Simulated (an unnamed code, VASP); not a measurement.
**Ba32F65 (H centre (neutral interstitial F) in BaF2): VASP beside the unnamed code**

Aim: how closely do two programs agree when they are given the same cell, functional and k mesh? The structure shown is the end of the unnamed-code relaxation below.

Calculated with the unnamed code; plane waves, with VASP 6.6.1 beside it; single point at PBEsol.

## Step 1: Starting point

The cell holds 97 atoms: 32 Ba and 65 F. Its edges and angles: a = 12.276 Å, b = 12.276 Å, c = 12.276 Å, α = 90.0°, β = 90.0°, γ = 90.0°. It derives from BaF2 (BaF2 (Fm-3m)). Nearest the centre at fractional (0.338, 0.338, 0.338): F40 at 0.79 Å, F97 at 1.28 Å, Ba8 at 2.54 Å, Ba18 at 2.54 Å, Ba11 at 2.54 Å, F35 at 2.81 Å, F34 at 2.81 Å, F36 at 2.81 Å.

## Step 2: unnamed code: relaxation, PBEsol

The unnamed code runs on its default PAW (the set named soft_2) files.

This run makes the geometry at which the two programs are then compared.

Contents of input.yaml:

```yaml
relax:
  f_tol: 0.02
  max_steps: 80
  escape_saddle: false
crystal:
  lattice:
    - [12.27562132, 0.0, 0.0]
    - [0.0, 12.27562132, 0.0]
    - [0.0, 0.0, 12.27562132]
  atoms:
    - { symbol: Ba, position: [0.0, 0.0, 0.0] }
    - { symbol: Ba, position: [0.0, 0.25, 0.25] }
    - { symbol: Ba, position: [0.25, 0.0, 0.25] }
    - { symbol: Ba, position: [0.25, 0.25, 0.0] }
[... 3 atom lines left out ...]
    - { symbol: F, position: [0.375, 0.375, 0.125] }
[... 2 atom lines left out ...]
    - { symbol: F, position: [0.375, 0.125, 0.125] }
[... 1 atom line left out ...]
    - { symbol: Ba, position: [0.0, 0.0, 0.5] }
[... 1 atom line left out ...]
    - { symbol: Ba, position: [0.25, 0.0, 0.75] }
    - { symbol: Ba, position: [0.25, 0.25, 0.5] }
[... 1 atom line left out ...]
    - { symbol: F, position: [0.125, 0.375, 0.875] }
[... 2 atom lines left out ...]
    - { symbol: F, position: [0.125, 0.125, 0.875] }
    - { symbol: F, position: [0.125, 0.375, 0.625] }
[... 1 atom line left out ...]
    - { symbol: F, position: [0.375, 0.375, 0.875] }
    - { symbol: Ba, position: [0.0, 0.5, 0.0] }
    - { symbol: Ba, position: [0.0, 0.75, 0.25] }
    - { symbol: Ba, position: [0.25, 0.5, 0.25] }
[... 1 atom line left out ...]
    - { symbol: F, position: [0.125, 0.625, 0.125] }
[... 3 atom lines left out ...]
    - { symbol: F, position: [0.125, 0.625, 0.375] }
    - { symbol: F, position: [0.125, 0.875, 0.125] }
    - { symbol: F, position: [0.375, 0.625, 0.125] }
    - { symbol: F, position: [0.375, 0.875, 0.375] }
    - { symbol: Ba, position: [0.0, 0.5, 0.5] }
    - { symbol: Ba, position: [0.0, 0.75, 0.75] }
    - { symbol: Ba, position: [0.25, 0.5, 0.75] }
    - { symbol: Ba, position: [0.25, 0.75, 0.5] }
    - { symbol: F, position: [0.125, 0.625, 0.625] }
[... 2 atom lines left out ...]
    - { symbol: F, position: [0.375, 0.875, 0.625] }
[... 1 atom line left out ...]
    - { symbol: F, position: [0.125, 0.875, 0.625] }
    - { symbol: F, position: [0.375, 0.625, 0.625] }
    - { symbol: F, position: [0.375, 0.875, 0.875] }
    - { symbol: Ba, position: [0.5, 0.0, 0.0] }
[... 1 atom line left out ...]
    - { symbol: Ba, position: [0.75, 0.0, 0.25] }
[... 1 atom line left out ...]
    - { symbol: F, position: [0.625, 0.125, 0.125] }
[... 1 atom line left out ...]
    - { symbol: F, position: [0.875, 0.125, 0.375] }
[... 1 atom line left out ...]
    - { symbol: F, position: [0.625, 0.125, 0.375] }
[... 5 atom lines left out ...]
    - { symbol: Ba, position: [0.75, 0.0, 0.75] }
[... 1 atom line left out ...]
    - { symbol: F, position: [0.625, 0.125, 0.625] }
    - { symbol: F, position: [0.625, 0.375, 0.875] }
[... 2 atom lines left out ...]
    - { symbol: F, position: [0.625, 0.125, 0.875] }
    - { symbol: F, position: [0.625, 0.375, 0.625] }
[... 1 atom line left out ...]
    - { symbol: F, position: [0.875, 0.375, 0.875] }
    - { symbol: Ba, position: [0.5, 0.5, 0.0] }
[... 4 atom lines left out ...]
    - { symbol: F, position: [0.625, 0.875, 0.375] }
[... 2 atom lines left out ...]
    - { symbol: F, position: [0.625, 0.625, 0.375] }
[... 3 atom lines left out ...]
    - { symbol: Ba, position: [0.5, 0.5, 0.5] }
[... 11 atom lines left out ...]
    - { symbol: F, position: [0.300504, 0.300504, 0.300504] }
basis:
  ecutwfc: 420
  xc_grid: 2
hamiltonian:
  xc: pbesol
kpoints:
  mp_grid: { grid: [1, 1, 1], shift: [0.25, 0.25, 0.25] }
magnetization:
  spin_polarized: true
  initial_magnetization: 1
  spin_locking: { lock_magnetization: hard }
scf:
  occupations: { method: fermi_dirac, width: 0.01 }
  max_iter: 120
output:
  forces: true
checkpoint:
  write: "../relax.run"
  compress: false
  write_wavefunctions: true
  write_every: 100000
```

The run is started by

```sh
dft run input.yaml --threads 4 --pin off --max-ram 14131MiB --backend cpu --events-out ev --progress --plain --runs-dir out
```

Numbers of over 12 decimals in the logs are rounded to 6 here.

The log of the run:

```text
Engine: dft, x86_64-unknown-linux-gnu
Pseudopotentials: kind: paw
Pseudopotential: Ba, paw, valence charge 10, recommended cutoff 420 eV (normal), Ba.paw
Pseudopotential: F, paw, valence charge 7, recommended cutoff 420 eV (normal), F.paw
Functional definition: PBEsol
  exchange = pbesol_x
  correlation = pbesol_c
Crystal: 97 atoms, lattice volume = 1849.824 Å³
Basis set: ecut = 420 eV, 36137 PW (Γ), exchange–correlation on 180×180×180 points (8 copies of the dense FFT grid, shifted against one another)
Bands: 485, of which v1, the nominal top of the filled ones, is band 388 counted from 1 (387 counted from 0)
Symmetry: 6 space group operations
Space group: R3m (ITA 160), of the structure as read, at distance tolerance 1.2e-4 Å
Magnetic group: BNS 160.65 (UNI 1295), of the structure as read, at distance tolerance 1.2e-4 Å
k-points: 1
Non-local potential: Ba, projectors of the file, l = 0: 3, l = 1: 2, l = 2: 2, l = 3: 2
Non-local potential: F, projectors of the file, l = 0: 2, l = 1: 2, l = 2: 1
PAW form: soft (Blöchl's): semilocal exchange-correlation on the pseudo side does not see the compensation charge
PAW frozen core: Ba, regenerated for the run's functional, and the local potential with it (the file was generated under x = pbe(κ = 0.804, μ = 0.219515), c = pbe(β = 0.066725))
PAW frozen core: F, regenerated for the run's functional, and the local potential with it (the file was generated under x = pbe(κ = 0.804, μ = 0.219515), c = pbe(β = 0.066725))
PAW one-centre angular grid: Ba, 194 points (default); XC on 64 Gauss nodes
PAW one-centre angular grid: F, 110 points (default); XC on 64 Gauss nodes
Initial density: superposition of atomic densities (chi_scale 0.1, normalization cell, long waves kept (reshape's long-wave potential 0.34 eV rms))
Starting moments: Σ|m| = 1 μB on 97 of 97 sites
Initial wavefunctions: pseudopotential atomic-orbital guess
Functional: x = pbesol(κ = 0.804, μ = 0.123457), c = pbesol(β = 0.046)
SCF iter   1: F=—  HF=-239932.191062 eV  |F-HF|=—  |Δ(HF+E_count)|=         —  Δρ=8.02e-2 (↑7.83e-2 ↓8.02e-2)  dr2=4.17e2  dr2_m=6.93e-1  M=1.000 μB ∫|m|=1.063 μB  β_m=0.30  ethr=3.10e-3  ⟨swp⟩=7.0  Hψ=4830  notcnv=0  defer=134
preconditioner: auto → Resta (q_TF=auto, 2.360 Å⁻¹)  ε∞=4.8  [insulator: Δε(μ)=0.301 eV  Ē_g=10.715 eV  σ=0.010 eV  W_gap=1.00  n_scr=436 (ndim 8)  ℏωp=20.8 eV  f_vac=0.000  D(μ)=0.00/eV (n_scr^D=0)  ε∞_Penn≈4.8]
spin=Collinear: Resta preconditioning applied to the charge; magnetization (m = ρ↑ − ρ↓) channel mixes plain (no charge-response kernel on spin).
SCF iter   2: F=—  HF=-239842.939658 eV  |F-HF|=—  |Δ(HF+E_count)|=    8.93e1  Δρ=2.21e-2 (↑2.01e-2 ↓2.21e-2)  dr2=5.54e1  dr2_m=7.28e-1  M=1.000 μB ∫|m|=1.106 μB  β_m=0.35  ethr=3.10e-3  ⟨swp⟩=4.0  Hψ=2263  notcnv=0  defer=177
SCF iter   3: F=—  HF=-239830.561946 eV  |F-HF|=—  |Δ(HF+E_count)|=    1.24e1  Δρ=1.20e-2 (↑1.11e-2 ↓1.20e-2)  dr2=1.92e1  dr2_m=2.80e-1  M=1.000 μB ∫|m|=1.096 μB  β_m=0.68  ethr=3.10e-3  ⟨swp⟩=3.0  Hψ=1524  notcnv=0  defer=186
SCF iter   4: F=—  HF=-239824.940504 eV  |F-HF|=—  |Δ(HF+E_count)|=    5.62e0  Δρ=1.47e-2 (↑5.55e-3 ↓1.47e-2)  dr2=5.46e0  dr2_m=5.03e-1  M=1.000 μB ∫|m|=1.103 μB  β_m=0.57  ethr=2.47e-3  ⟨swp⟩=4.5  Hψ=1918  notcnv=0  defer=186
SCF iter   5: F=—  HF=-239824.225875 eV  |F-HF|=—  |Δ(HF+E_count)|=   7.15e-1  Δρ=2.83e-3 (↑2.61e-3 ↓2.83e-3)  dr2=6.09e-1  dr2_m=3.03e-3  M=1.000 μB ∫|m|=1.101 μB  β_m=0.70  ethr=7.04e-4  ⟨swp⟩=2.5  Hψ=1869  notcnv=0  defer=186
SCF iter   6: F=—  HF=-239824.492080 eV  |F-HF|=—  |Δ(HF+E_count)|=   2.66e-1  Δρ=1.38e-3 (↑1.26e-3 ↓1.38e-3)  dr2=1.25e-1  dr2_m=5.01e-4  M=1.000 μB ∫|m|=1.104 μB  β_m=0.73  ethr=7.86e-5  ⟨swp⟩=4.5  Hψ=1883  notcnv=0  defer=186
SCF iter   7: F=—  HF=-239824.600581 eV  |F-HF|=—  |Δ(HF+E_count)|=   1.09e-1  Δρ=9.37e-4 (↑7.25e-4 ↓9.37e-4)  dr2=3.84e-2  dr2_m=6.42e-4  M=1.000 μB ∫|m|=1.104 μB  β_m=0.68  ethr=1.61e-5  ⟨swp⟩=5.5  Hψ=1559  notcnv=0  defer=186
SCF iter   8: F=—  HF=-239824.635833 eV  |F-HF|=—  |Δ(HF+E_count)|=   3.53e-2  Δρ=2.74e-4 (↑1.84e-4 ↓2.74e-4)  dr2=3.43e-3  dr2_m=1.41e-4  M=1.000 μB ∫|m|=1.104 μB  β_m=0.84  ethr=4.96e-6  ⟨swp⟩=4.0  Hψ=1851  notcnv=0  defer=186
SCF iter   9: F=—  HF=-239824.652349 eV  |F-HF|=—  |Δ(HF+E_count)|=   1.65e-2  Δρ=2.47e-4 (↑1.52e-4 ↓2.47e-4)  dr2=1.86e-3  dr2_m=8.04e-5  M=1.000 μB ∫|m|=1.104 μB  β_m=0.67  ethr=4.43e-7  ⟨swp⟩=4.0  Hψ=1968  notcnv=0  defer=186
SCF iter  10: F=—  HF=-239824.653014 eV  |F-HF|=—  |Δ(HF+E_count)|=   6.64e-4  Δρ=4.50e-5 (↑2.81e-5 ↓4.50e-5)  dr2=7.57e-5  dr2_m=3.30e-6  M=1.000 μB ∫|m|=1.104 μB  β_m=0.77  ethr=2.40e-7  ⟨swp⟩=3.0  Hψ=1572  notcnv=0  defer=186
SCF iter  11: F=—  HF=-239824.653270 eV  |F-HF|=—  |Δ(HF+E_count)|=   2.56e-4  Δρ=1.88e-5 (↑1.47e-5 ↓1.88e-5)  dr2=1.33e-5  dr2_m=5.17e-7  M=1.000 μB ∫|m|=1.104 μB  β_m=0.76  ethr=9.77e-9  ⟨swp⟩=2.0  Hψ=1568  notcnv=0  defer=186
[...]
--- Relaxed structure (7 steps of the walk, 6 accepted, 0 SCFs on fresh bases) ---
  F+E_penalty+E_count = -239825.08595206 eV   max|allowed force component| = 7.585e-3 eV/Å
  atoms:
    - { symbol: Ba, position: [0.00158327, 0.00158327, 0.00158327] }
    - { symbol: Ba, position: [0.00243985, 0.252267, 0.252267] }
    - { symbol: Ba, position: [0.252267, 0.00243985, 0.252267] }
    - { symbol: Ba, position: [0.252267, 0.252267, 0.00243985] }
    - { symbol: F, position: [0.126688, 0.126688, 0.126688] }
    - { symbol: F, position: [0.117465, 0.381471, 0.381471] }
    - { symbol: F, position: [0.381471, 0.117465, 0.381471] }
    - { symbol: F, position: [0.381471, 0.381471, 0.117465] }
    - { symbol: F, position: [0.122367, 0.122367, 0.377598] }
    - { symbol: F, position: [0.122367, 0.377598, 0.122367] }
    - { symbol: F, position: [0.377598, 0.122367, 0.122367] }
    - { symbol: F, position: [0.375048, 0.375048, 0.375048] }
    - { symbol: Ba, position: [-0.000810281, -0.000810281, 0.501263] }
    - { symbol: Ba, position: [0.000680984, 0.250421, 0.751130] }
    - { symbol: Ba, position: [0.250421, 0.000680984, 0.751130] }
    - { symbol: Ba, position: [0.246455, 0.246455, 0.499772] }
    - { symbol: F, position: [0.124143, 0.124143, 0.626217] }
    - { symbol: F, position: [0.125815, 0.375813, 0.875684] }
    - { symbol: F, position: [0.375813, 0.125815, 0.875684] }
    - { symbol: F, position: [0.374997, 0.374997, 0.619868] }
    - { symbol: F, position: [0.126467, 0.126467, 0.876681] }
    - { symbol: F, position: [0.125059, 0.374392, 0.626475] }
    - { symbol: F, position: [0.374392, 0.125059, 0.626475] }
    - { symbol: F, position: [0.375852, 0.375852, 0.872123] }
    - { symbol: Ba, position: [-0.000810281, 0.501263, -0.000810281] }
    - { symbol: Ba, position: [0.000680984, 0.751130, 0.250421] }
    - { symbol: Ba, position: [0.246455, 0.499772, 0.246455] }
    - { symbol: Ba, position: [0.250421, 0.751130, 0.000680984] }
    - { symbol: F, position: [0.124143, 0.626217, 0.124143] }
    - { symbol: F, position: [0.125815, 0.875684, 0.375813] }
    - { symbol: F, position: [0.374997, 0.619868, 0.374997] }
    - { symbol: F, position: [0.375813, 0.875684, 0.125815] }
    - { symbol: F, position: [0.125059, 0.626475, 0.374392] }
    - { symbol: F, position: [0.126467, 0.876681, 0.126467] }
    - { symbol: F, position: [0.374392, 0.626475, 0.125059] }
    - { symbol: F, position: [0.375852, 0.872123, 0.375852] }
    - { symbol: Ba, position: [-0.00158891, 0.501938, 0.501938] }
    - { symbol: Ba, position: [0.000816656, 0.751083, 0.751083] }
    - { symbol: Ba, position: [0.250119, 0.499838, 0.749655] }
    - { symbol: Ba, position: [0.250119, 0.749655, 0.499838] }
[...]
- { symbol: Ba, position: [0.501263, -0.000810281, -0.000810281] }
    - { symbol: Ba, position: [0.499772, 0.246455, 0.246455] }
    - { symbol: Ba, position: [0.751130, 0.000680984, 0.250421] }
    - { symbol: Ba, position: [0.751130, 0.250421, 0.000680984] }
[...]
- { symbol: Ba, position: [0.501938, -0.00158891, 0.501938] }
    - { symbol: Ba, position: [0.499838, 0.250119, 0.749655] }
    - { symbol: Ba, position: [0.751083, 0.000816656, 0.751083] }
    - { symbol: Ba, position: [0.749655, 0.250119, 0.499838] }
[...]
- { symbol: Ba, position: [0.501938, 0.501938, -0.00158891] }
    - { symbol: Ba, position: [0.499838, 0.749655, 0.250119] }
    - { symbol: Ba, position: [0.749655, 0.499838, 0.250119] }
    - { symbol: Ba, position: [0.751083, 0.751083, 0.000816656] }
[...]
- { symbol: Ba, position: [0.502802, 0.502802, 0.502802] }
    - { symbol: Ba, position: [0.500081, 0.750869, 0.750869] }
    - { symbol: Ba, position: [0.750869, 0.500081, 0.750869] }
    - { symbol: Ba, position: [0.750869, 0.750869, 0.500081] }
[...]
- { symbol: F, position: [0.626061, 0.875251, 0.875251] }
    - { symbol: F, position: [0.875251, 0.626061, 0.875251] }
    - { symbol: F, position: [0.875251, 0.875251, 0.626061] }
    - { symbol: F, position: [0.627029, 0.627029, 0.873737] }
    - { symbol: F, position: [0.627029, 0.873737, 0.627029] }
    - { symbol: F, position: [0.873737, 0.627029, 0.627029] }
    - { symbol: F, position: [0.876329, 0.876329, 0.876329] }
    - { symbol: F, position: [0.277729, 0.277729, 0.277729] }
```

It took 8.3 min on 4 threads of AMD EPYC 9R14 (Zen 4), shared host; peak memory 8.7 GiB.

In the SCF lines HF is the Harris–Foulkes energy and dr2 the Hartree energy of the density residual, in eV; the loop may stop once dr2 is under the threshold and the program's other checks hold. Hψ counts applications of the Hamiltonian.

## Step 3: VASP: single point, PBEsol

The same cell, functional, mesh and smearing now go to VASP, with its own data sets and cutoff.

Lines of VASP's logs that name or quote its potential files are left out.

Contents of INCAR:

```
SYSTEM = Ba32F65
PREC = Accurate
ENCUT = 520
EDIFF = 1E-05
NELM = 100
ISMEAR = -1
SIGMA = 0.01
LREAL = Auto
ALGO = Fast
GGA = PS
NBANDS = 455
ISPIN = 2
MAGMOM = 0 -0 -0 -0 0 0 0 -0 0 0 -0 0 0 -0 0 0 0 -0 0 0 0 0 -0 0 0 0 0 -0 0.01 0 0 0 0.02 -0 -0 -0 0.02 0.02 0.02 0.34 0 0 0 0.01 0 0 0 0 0 0 0.01 0 0 0 0 0 0 0 0 0 0 0 0 0 0 0.01 0 0 0 0 0 0 0 0 0 0 0 0 0 0 0 0 0 0 0 0 0 0 0.02 0 0 0 0 0 0 0 0.49
LORBIT = 11
LWAVE = .FALSE.
LCHARG = .FALSE.
ISIF = 2
ISYM = 2
NUPDOWN = 1
```

Contents of POSCAR:

```
Ba32F65
1.0
   12.2756213200      0.0000000000      0.0000000000
    0.0000000000     12.2756213200      0.0000000000
    0.0000000000      0.0000000000     12.2756213200
Ba F
32 65
Direct
    0.0015832694      0.0015832694      0.0015832694
    0.0024398540      0.2522670627      0.2522670627
    0.2522670627      0.0024398540      0.2522670627
    0.2522670627      0.2522670627      0.0024398540
[... 3 atom lines left out ...]
    0.2464545814      0.2464545814      0.4997718553
[... 2 atom lines left out ...]
    0.2464545814      0.4997718553      0.2464545814
[... 1 atom line left out ...]
    0.9984110859      0.5019376672      0.5019376672
[... 1 atom line left out ...]
    0.2501193896      0.4998379232      0.7496551993
    0.2501193896      0.7496551993      0.4998379232
[... 1 atom line left out ...]
    0.4997718553      0.2464545814      0.2464545814
[... 2 atom lines left out ...]
    0.5019376672      0.9984110859      0.5019376672
    0.4998379232      0.2501193896      0.7496551993
[... 1 atom line left out ...]
    0.7496551993      0.2501193896      0.4998379232
    0.5019376672      0.5019376672      0.9984110859
    0.4998379232      0.7496551993      0.2501193896
    0.7496551993      0.4998379232      0.2501193896
[... 1 atom line left out ...]
    0.5028018130      0.5028018130      0.5028018130
[... 3 atom lines left out ...]
    0.1266877351      0.1266877351      0.1266877351
    0.1174650685      0.3814714962      0.3814714962
    0.3814714962      0.1174650685      0.3814714962
    0.3814714962      0.3814714962      0.1174650685
    0.1223672690      0.1223672690      0.3775980719
    0.1223672690      0.3775980719      0.1223672690
    0.3775980719      0.1223672690      0.1223672690
    0.3750475164      0.3750475164      0.3750475164
    0.1241426682      0.1241426682      0.6262171847
[... 2 atom lines left out ...]
    0.3749968074      0.3749968074      0.6198684535
[... 1 atom line left out ...]
    0.1250588522      0.3743918960      0.6264745742
    0.3743918960      0.1250588522      0.6264745742
    0.3758518355      0.3758518355      0.8721233794
    0.1241426682      0.6262171847      0.1241426682
[... 1 atom line left out ...]
    0.3749968074      0.6198684535      0.3749968074
[... 1 atom line left out ...]
    0.1250588522      0.6264745742      0.3743918960
[... 1 atom line left out ...]
    0.3743918960      0.6264745742      0.1250588522
[... 1 atom line left out ...]
    0.1250506243      0.6256547603      0.6256547603
[... 5 atom lines left out ...]
    0.3759995975      0.6253193378      0.6253193378
[... 1 atom line left out ...]
    0.6262171847      0.1241426682      0.1241426682
    0.6198684535      0.3749968074      0.3749968074
[... 2 atom lines left out ...]
    0.6264745742      0.1250588522      0.3743918960
    0.6264745742      0.3743918960      0.1250588522
[... 1 atom line left out ...]
    0.8721233794      0.3758518355      0.3758518355
    0.6256547603      0.1250506243      0.6256547603
[... 4 atom lines left out ...]
    0.6253193378      0.3759995975      0.6253193378
[... 2 atom lines left out ...]
    0.6256547603      0.6256547603      0.1250506243
[... 3 atom lines left out ...]
    0.6253193378      0.6253193378      0.3759995975
[... 11 atom lines left out ...]
    0.2777291973      0.2777291973      0.2777291973
```

Contents of KPOINTS:

```
Points of the shifted mesh
1
Reciprocal
 0.2500000000  0.2500000000  0.2500000000 1
```

The projector-augmented-wave data sets are Ba_sv and F (PBE family, release 64).

The run is started by

```sh
export OMP_NUM_THREADS=5
mpirun -np 1 vasp_std
```

The log of the run:

```text
[banner, memory and clock lines left out]
running    1 mpi-ranks, on    1 nodes
[...]
Offloading initialized ...    1 GPUs detected
[...]
|                                                                             |
|               ----> ADVICE to this user running VASP <----                  |
|                                                                             |
|     You enforced a specific xc type in the INCAR file but a different       |
|     [... a line on the potential file left out ...]
|     I HOPE YOU KNOW WHAT YOU ARE DOING!                                     |
|                                                                             |

 LDA part: xc-table for (Slater+PW92), standard interpolation
 POSCAR, INCAR and KPOINTS ok, starting setup
[...]
entering main loop
       N       E                     dE             d eps       ncg     rms          rms(c)
DAV:   1     0.650731728416E+04    0.65073E+04   -0.40994E+05  1820   0.160E+03
DAV:   2    -0.196613442036E+02   -0.65270E+04   -0.63522E+04  2194   0.367E+02
DAV:   3    -0.585551302151E+03   -0.56589E+03   -0.56272E+03  2064   0.112E+02
DAV:   4    -0.612861735522E+03   -0.27310E+02   -0.27280E+02  2472   0.210E+01
[...]
RMM:  19    -0.565939637476E+03   -0.34586E-04   -0.31704E-04  2394   0.140E-02    0.742E-03
RMM:  20    -0.565939648626E+03   -0.11151E-04   -0.11608E-04  2248   0.930E-03    0.240E-03
RMM:  21    -0.565939656175E+03   -0.75487E-05   -0.73307E-05  1994   0.605E-03
   1 F= -.56593966E+03 E0= -.56593966E+03  d E =-.110265E-05  mag=     1.0000
```

Hardware: 1 × NVIDIA H100 80GB HBM3 (shared with other runs) with 1 MPI rank × 5 threads of AMD EPYC 7R13 (Zen 3), shared host.

OUTCAR, selected parts (step 3):

```text
  FREE ENERGIE OF THE ION-ELECTRON SYSTEM (eV)
  ---------------------------------------------------
  free  energy   TOTEN  =      -565.9396561751 eV

  energy  without entropy=     -565.9396550724  energy(sigma->0) =     -565.93965562

 magnetization (x)
# of ion       s       p       d       tot
------------------------------------------
    1        0.000   0.001   0.000   0.001
    2       -0.000  -0.000  -0.000  -0.001
    3       -0.000  -0.000  -0.000  -0.001
    4       -0.000  -0.000  -0.000  -0.001
    5       -0.000   0.001  -0.000   0.001
    6       -0.000   0.000  -0.000   0.000
    7       -0.000   0.000  -0.000   0.000
    8       -0.000   0.000  -0.002  -0.002
    9       -0.000   0.001  -0.000   0.001
   10       -0.000   0.000  -0.000   0.000
   11       -0.000   0.000  -0.002  -0.002
   12       -0.000   0.000  -0.000   0.000
   13       -0.000   0.000  -0.000   0.000
[...]
--------------------------------------------------
tot          0.007   0.919  -0.008   0.919
```

Harder data sets than Ba_sv exist (the GW ones), and pressures, volumes and forces can shift noticeably with them.

## Step 4: Comparison

Known differences besides the PAW data sets themselves: VASP starts from the moments at which the unnamed code ended; the cutoff is 420 eV in the unnamed code and 520 eV in VASP (PREC = Accurate, projectors in real space); the unnamed code makes its cores anew for this functional, VASP keeps those of its PBE data sets; VASP leaves aspherical gradient terms in its spheres out (LASPH is not set), the unnamed code keeps them; site moments are counted in spheres of each program's own size. Total energies have different zeros and are not compared.

Both answers:

```tsv
quantity	unnamed code	VASP	difference
total moment (μB)	1.00	1.00	0.00
moment on F97 (μB)	0.49	0.46	+0.03
moment on F40 (μB)	0.34	0.32	+0.02
```

At this near-relaxed geometry the largest component of a force difference is 43 meV/Å.

## Step 5: What came out

- difference in moment on F97 (single point, PBEsol): 0.033 μB
- r.m.s. force difference (single point, PBEsol): 11 meV/Å

The r.m.s. force difference is 11 meV/Å (single point, PBEsol), within the 12 meV/Å picked in this series as the mark of a large difference. How closely two codes agree says nothing of how well the functional describes the real material.

[Lines on the potential files, build, host, timing and source positions are cut from VASP's logs without a mark.]

[Logs are printed without paths, hosts, clocks, repeated set-up lines and the standing remarks that a program may print on its own settings, such as how far it seeks lower states.]

[Hosts, paths, dates, database ids (printed as entryN), source tags and the programs' standing remarks are cut or masked in the printed files.]
